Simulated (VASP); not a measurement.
# ZrV2 (Fd-3m) in VASP: relaxation of cell and atoms with PBEsol

Aim: the relaxation of cell and atoms of ZrV2 with PBEsol.

Everything below comes from runs of VASP 6.6.1. Logs are shortened: lines on timing, memory, paths and dates and some standing lists are left out, and cuts for length are marked.

## 1. The cell of the first run

It takes space group Fd-3m (No. 227, cubic). The conventional cell has a = 7.258 Å, b = 7.258 Å, c = 7.258 Å, α = 90.00°, β = 90.00°, γ = 90.00°. Within 4.0 Å of Zr (site symmetry -43m) lie 12 V at 3.01 Å and 4 Zr at 3.14 Å. V (site symmetry -3m) has 6 V at 2.57 Å and 6 Zr at 3.01 Å within 3.4 Å.

## 2. Relaxation of cell and atoms, PBEsol

INCAR reads:

```
SYSTEM = ZrV2
ALGO = Fast ; EDIFF = 1E-6
EDIFFG = -0.005 ; ENCUT = 600
GGA = PS ; IBRION = 2
ISIF = 3 ; ISMEAR = 0
LASPH = .True. ; LCHARG = .False.
LREAL = .False. ; LWAVE = .False.
NELM = 100 ; NSW = 100
PREC = Accurate ; SIGMA = 0.1
```

KPOINTS reads:

```
k-points
0
Gamma
  8 8 8
  0 0 0
```

POSCAR reads:

```
ZrV2
1.0
    0.0000000000      3.6291131729      3.6291131729
    3.6291131729      0.0000000000      3.6291131729
    3.6291131729      3.6291131729      0.0000000000
Zr V
2 4
Direct
    0.5000000000      0.5000000000      0.5000000000
    0.7500000000      0.7500000000      0.7500000000
    0.1250000000      0.1250000000      0.1250000000
    0.6250000000      0.1250000000      0.1250000000
    0.1250000000      0.1250000000      0.6250000000
    0.1250000000      0.6250000000      0.1250000000
```

Potentials or basis: VASP PAW PBE potentials, release 64 (Zr_sv, V_sv).

Run with:

```sh
$ cat potpaw_PBE.64/Zr_sv/POTCAR potpaw_PBE.64/V_sv/POTCAR > POTCAR
$ mpirun -np 1 vasp_std > vasp.out
```

OUTCAR:

```text
SYSTEM = ZrV2
   EDIFF = 1E-6
   EDIFFG = -0.005
   ENCUT = 600
   GGA = PS
   IBRION = 2
   ISIF = 3
   ISMEAR = 0
   LASPH = .True.
   LREAL = .False.
   NELM = 100
   NSW = 100
   PREC = Accurate

 ion  position               nearest neighbor table
   1  0.500  0.500  0.500-   3 3.01   5 3.01   6 3.01   3 3.01   4 3.01   5 3.01   3 3.01   4 3.01
                             6 3.01   4 3.01   5 3.01   6 3.01   2 3.14   2 3.14   2 3.14   2 3.14
   2  0.750  0.750  0.750-   4 3.01   5 3.01   6 3.01   3 3.01   4 3.01   6 3.01   3 3.01   4 3.01
                             5 3.01   3 3.01   5 3.01   6 3.01   1 3.14   1 3.14   1 3.14   1 3.14
   3  0.125  0.125  0.125-   4 2.57   5 2.57   6 2.57   5 2.57   6 2.57   4 2.57   1 3.01   2 3.01
                             1 3.01   2 3.01   1 3.01   2 3.01
   4  0.625  0.125  0.125-   3 2.57   5 2.57   6 2.57   3 2.57   5 2.57   6 2.57   2 3.01   1 3.01
                             1 3.01   2 3.01   2 3.01   1 3.01
   5  0.125  0.125  0.625-   3 2.57   3 2.57   4 2.57   6 2.57   6 2.57   4 2.57   1 3.01   2 3.01
                             1 3.01   2 3.01   1 3.01   2 3.01
   6  0.125  0.625  0.125-   3 2.57   5 2.57   3 2.57   4 2.57   5 2.57   4 2.57   2 3.01   1 3.01
                             2 3.01   2 3.01   1 3.01   1 3.01

  LATTYP: Found a face centered cubic cell.
 ALAT       =     7.2582263458

  Lattice vectors:

 A1 = (   0.0000000000,   3.6291131729,   3.6291131729)
 A2 = (   3.6291131729,   0.0000000000,   3.6291131729)
 A3 = (   3.6291131729,   3.6291131729,   0.0000000000)

Analysis of symmetry for initial positions (statically):
=====================================================================
 Subroutine PRICEL returns:
 Original cell was already a primitive cell.

 Routine SETGRP: Setting up the symmetry group for a
 face centered cubic supercell.

 Subroutine GETGRP returns: Found 48 space group operations
 (whereof 24 operations were pure point group operations)
 out of a pool of 48 trial point group operations.

The static configuration has the point symmetry T_d .
 The point group associated with its full space group is O_h .

Analysis of symmetry for dynamics (positions and initial velocities):
=====================================================================
 Subroutine PRICEL returns:
 Original cell was already a primitive cell.

 Routine SETGRP: Setting up the symmetry group for a
 face centered cubic supercell.

 Subroutine GETGRP returns: Found 48 space group operations
 (whereof 24 operations were pure point group operations)
 out of a pool of 48 trial point group operations.

The dynamic configuration has the point symmetry T_d .
 The point group associated with its full space group is O_h .

 Subroutine INISYM returns: Found 48 space group operations
 (whereof 24 operations are pure point group operations),
 and found     1 'primitive' translations

----------------------------------------------------------------------------------------

                                     Primitive cell

  volume of cell :      95.5942

  direct lattice vectors                    reciprocal lattice vectors
     0.000000000  3.629113173  3.629113173    -0.137774706  0.137774706  0.137774706
     3.629113173  0.000000000  3.629113173     0.137774706 -0.137774706  0.137774706
     3.629113173  3.629113173  0.000000000     0.137774706  0.137774706 -0.137774706

  length of vectors
     5.132341069  5.132341069  5.132341069     0.238632791  0.238632791  0.238632791

  position of ions in fractional coordinates (direct lattice)
     0.500000000  0.500000000  0.500000000
     0.750000000  0.750000000  0.750000000
     0.125000000  0.125000000  0.125000000
     0.625000000  0.125000000  0.125000000
     0.125000000  0.125000000  0.625000000
     0.125000000  0.625000000  0.125000000

  ion indices of the primitive-cell ions
   primitive index   ion index
                 1           1
                 2           2
                 3           3
                 4           4
                 5           5
                 6           6

----------------------------------------------------------------------------------------

 KPOINTS: k-points

Automatic generation of k-mesh.
 Grid dimensions read from file:
 generate k-points for:    8    8    8

 Generating k-lattice:

  Cartesian coordinates                     Fractional coordinates (reciprocal lattice)
    -0.017221838  0.017221838  0.017221838     0.125000000  0.000000000  0.000000000
     0.017221838 -0.017221838  0.017221838     0.000000000  0.125000000  0.000000000
     0.017221838  0.017221838 -0.017221838     0.000000000  0.000000000  0.125000000

  Length of vectors
     0.029829099  0.029829099  0.029829099

  Shift w.r.t. Gamma in fractional coordinates (k-lattice)
     0.000000000  0.000000000  0.000000000

 Subroutine IBZKPT returns following result:
 ===========================================

 Found     29 irreducible k-points:

 Following reciprocal coordinates:
            Coordinates               Weight
  0.000000  0.000000  0.000000      1.000000
  0.125000  0.000000  0.000000      8.000000
  0.250000  0.000000  0.000000      8.000000
  0.375000  0.000000  0.000000      8.000000
  0.500000  0.000000  0.000000      4.000000
  0.125000  0.125000  0.000000      6.000000
[... 16 lines left out ...]
  0.500000  0.250000  0.125000     48.000000
 -0.375000  0.250000  0.125000     24.000000
 [... further k-points ...]
   k-points           NKPTS =     29   k-points in BZ     NKDIM =     29   number of bands    NBANDS=     45
   number of dos      NEDOS =    301   number of ions     NIONS =      6
   total plane-waves  NPLWV =  74088
   dimension x,y,z NGX =    42 NGY =   42 NGZ =   42
   dimension x,y,z NGXF=    84 NGYF=   84 NGZF=   84
   ions per type =               2   4
   NGX,Y,Z   is equivalent  to a cutoff of  13.60, 13.60, 13.60 a.u.
   NGXF,Y,Z  is equivalent  to a cutoff of  27.21, 27.21, 27.21 a.u.
 SYSTEM =  ZrV2
   PREC   = accura    normal or accurate (medium, high low for compatibility)
   ISTART =      0    job   : 0-new  1-cont  2-samecut
   ICHARG =      2    charge: 1-file 2-atom 10-const
   ISPIN  =      1    spin polarized calculation?
   LNONCOLLINEAR =      F non collinear calculations
   LSORBIT =      F    spin-orbit coupling
   LASPH  =      T    aspherical Exc in radial PAW
   ENCUT  =  600.0 eV  44.10 Ry    6.64 a.u.  10.25 10.25 10.25*2*pi/ulx,y,z
   NELM   =    100;   NELMIN=  2; NELMDL= -5     # of ELM steps
   EDIFF  = 0.1E-05   stopping-criterion for ELM
   LREAL  =      F    real-space projection
   EDIFFG = -.5E-02   stopping-criterion for IOM
   NSW    =    100    number of steps for IOM
   IBRION =      2    ionic relax: 0-MD 1-quasi-New 2-CG
   NFREE  =      1    steps in history (QN), initial steepest desc. (CG)
   ISIF   =      3    stress and relaxation
   ISYM   =      2    0-nonsym 1-usesym 2-fastsym
   POTIM  = 0.5000    time-step for ionic-motion
   TEBEG  =    0.0;   TEEND  =   0.0 temperature during run
   PSTRESS=    0.0 pullay stress
   NELECT =      76.0000    total number of electrons
   NUPDOWN=      -1.0000    fix difference up-down
   EMIN   =  10.00;   EMAX   =-10.00  energy-range for DOS
   EFERMI =   0.00;   METHOD = LEGACY
   ISMEAR =     0;   SIGMA  =   0.10  broadening in eV -4-tet -1-fermi 0-gaus
   EFERMI_NEDOS =   21; number of points for ismear=-14 and -15
   IALGO  =     68    algorithm
   IMIX   =      4    mixing-type and parameters
     AMIX     =   0.40;   BMIX     =  1.00
     AMIX_MAG =   1.60;   BMIX_MAG =  1.00
  volume/ion in A,a.u.               =      15.93       107.52
  Fermi-wavevector in a.u.,A,eV,Ry     =   1.516592  2.865944 31.294111  2.300052
  Thomas-Fermi vector in A             =   2.625961
   LORBIT       =      0    0 simple, 1 ext, 2 COOP (PROOUT), +10 PAW based schemes
   GGA     = PS    functional components
   LHFCALC =     F    Hartree Fock is set to
   AEXX    =    0.0000 exact exchange contribution
   IVDW    =     0    specifies the selected vdW correction
   LEPSILON=     F    determine dielectric tensor
   LRPA    =     F    only Hartree local field effects (RPA)
 conjugate gradient relaxation of ions
 non-spin polarized calculation
 RMM-DIIS sequential band-by-band and
 Gauss-broadening in eV      SIGMA  =   0.10
  energy-cutoff  :      600.00
  volume of cell :       95.59
 maximum number of plane-waves:      3250
 NGX is ok and might be reduce to    42
   NGX = 21   NGY = 21   NGZ = 21

--------------------------------------- Ionic step        1  -------------------------------------------

 number of electron      76.0000004 magnetization

 Free energy of the ion-electron system (eV)
  ---------------------------------------------------
  ext. energy  EPLUGINS =         0.00000000
  ---------------------------------------------------
  free energy    TOTEN  =       -56.46034597 eV

  energy without entropy =      -56.40319341  energy(sigma->0) =      -56.43176969

------------------------ aborting loop because EDIFF is reached ----------------------------------------

  FORCE on cell =-STRESS in cart. coord.  units (eV):
  Direction    XX          YY          ZZ          XY          YZ          ZX
  --------------------------------------------------------------------------------------
  -------------------------------------------------------------------------------------
  Total       -0.0514691     -0.0514691     -0.0514691      0.0000000      0.0000000      0.0000000
  in kB       -0.8626327     -0.8626327     -0.8626327      0.0000000      0.0000000      0.0000000
  external PRESSURE =      -0.8626327 kB  Pullay stress =       0.0000000 kB
[... 105 lines left out ...]
  energy  without entropy=      -56.4033321387  energy(sigma->0) =      -56.43189167

--------------------------------------- Ionic step        4  -------------------------------------------

 number of electron      76.0000004 magnetization

 Free energy of the ion-electron system (eV)
  ---------------------------------------------------
  ext. energy  EPLUGINS =         0.00000000
  ---------------------------------------------------
  free energy    TOTEN  =       -56.46045659 eV

  energy without entropy =      -56.40332218  energy(sigma->0) =      -56.43188938

 E-fermi :   9.5172     XC(G=0): -12.4694

 val. band max:        9.5170578310   @ k =   0.5000   0.1250   0.0000
 cond. band min:       9.5232087181   @ k =  -0.2500   0.3750   0.1250
 fundamental gap:      0.0061508871
 Fermi energy:         9.5172359266

 k-point     1 :       0.0000    0.0000    0.0000
  band No.  band energies     occupation
      1     -53.7348      2.00000
      2     -53.5380      2.00000
      3     -53.5380      2.00000
      4     -53.5380      2.00000
      5     -38.1469      2.00000
      6     -38.0251      2.00000
[... 1141 lines left out ...]
     44      11.2241      0.00000
     45      11.7490      0.00000

 [... further k-points ...]

------------------------ aborting loop because EDIFF is reached ----------------------------------------

  FORCE on cell =-STRESS in cart. coord.  units (eV):
  Direction    XX          YY          ZZ          XY          YZ          ZX
  --------------------------------------------------------------------------------------
  -------------------------------------------------------------------------------------
  Total        0.0175382      0.0175382      0.0175382      0.0000000      0.0000000      0.0000000
  in kB        0.2940119      0.2940119      0.2940119      0.0000000      0.0000000      0.0000000
  external PRESSURE =       0.2940119 kB  Pullay stress =       0.0000000 kB
[... 21 lines left out ...]
  FREE ENERGIE OF THE ION-ELECTRON SYSTEM (eV)
  ---------------------------------------------------
  free  energy   TOTEN  =       -56.4604565887 eV

  energy  without entropy=      -56.4033221766  energy(sigma->0) =      -56.43188938

 reached required accuracy - stopping structural energy minimisation
```

It took 16 min on 1 thread of Intel Xeon Platinum 8259CL at 2.50GHz (Skylake/Cascade Lake), shared host; peak memory 0.35 GiB.

Results:

```yaml
Free_energy: -56.4605 eV
Relaxed_volume: 15.93 Å³/atom
Relaxed_cell: a = 5.132 Å, b = 5.132 Å, c = 5.132 Å, α = 60.00°, β = 60.00°, γ = 60.00°
Space_group_after_relaxing_to_0.1_Å: Fd-3m (No. 227)
Energy_gained_by_relaxing: 0.0 meV/atom
Ionic_steps: 4
Pressure_after_relaxing: 0.0 GPa
Band_gap_on_the_k_mesh: zero (bands 38 and 39 overlap by 0.74 eV)
```

Step by step:
```tsv
step	energy change (eV)	largest force (eV/Å)	pressure (GPa)	volume (Å³)
1	0.0000	0.0000	-0.09	95.59
2	0.0000	0.0000	0.19	95.48
3	-0.0001	0.0000	0.06	95.56
4	-0.0001	0.0000	0.03	95.57
```

Final structure:
```
CELL_PARAMETERS angstrom
0.00000 3.62883 3.62883
3.62883 0.00000 3.62883
3.62883 3.62883 0.00000
ATOMIC_POSITIONS crystal
Zr 0.50000 0.50000 0.50000
Zr 0.75000 0.75000 0.75000
V 0.12500 0.12500 0.12500
V 0.62500 0.12500 0.12500
V 0.12500 0.12500 0.62500
V 0.12500 0.62500 0.12500
```

Levels at points of the mesh, in eV from the Fermi level:
```tsv
k point	band 34	band 35	band 36	band 37	band 38	band 39	band 40	band 41	band 42	band 43
(0.00, 0.00, 0.00)	-0.74	-0.56	-0.56	0.45	0.45	0.45	1.54	1.54	1.54	1.95
(0.50, 0.00, 0.00)	-0.62	-0.39	-0.36	-0.36	0.02	0.16	0.16	1.87	1.87	2.03
(0.50, 0.50, 0.00)	-0.92	-0.52	-0.52	-0.30	-0.30	-0.11	-0.11	0.56	0.56	1.97
```

Caveat: the PAW data sets were made with another functional, which shifts forces and pressure a little.
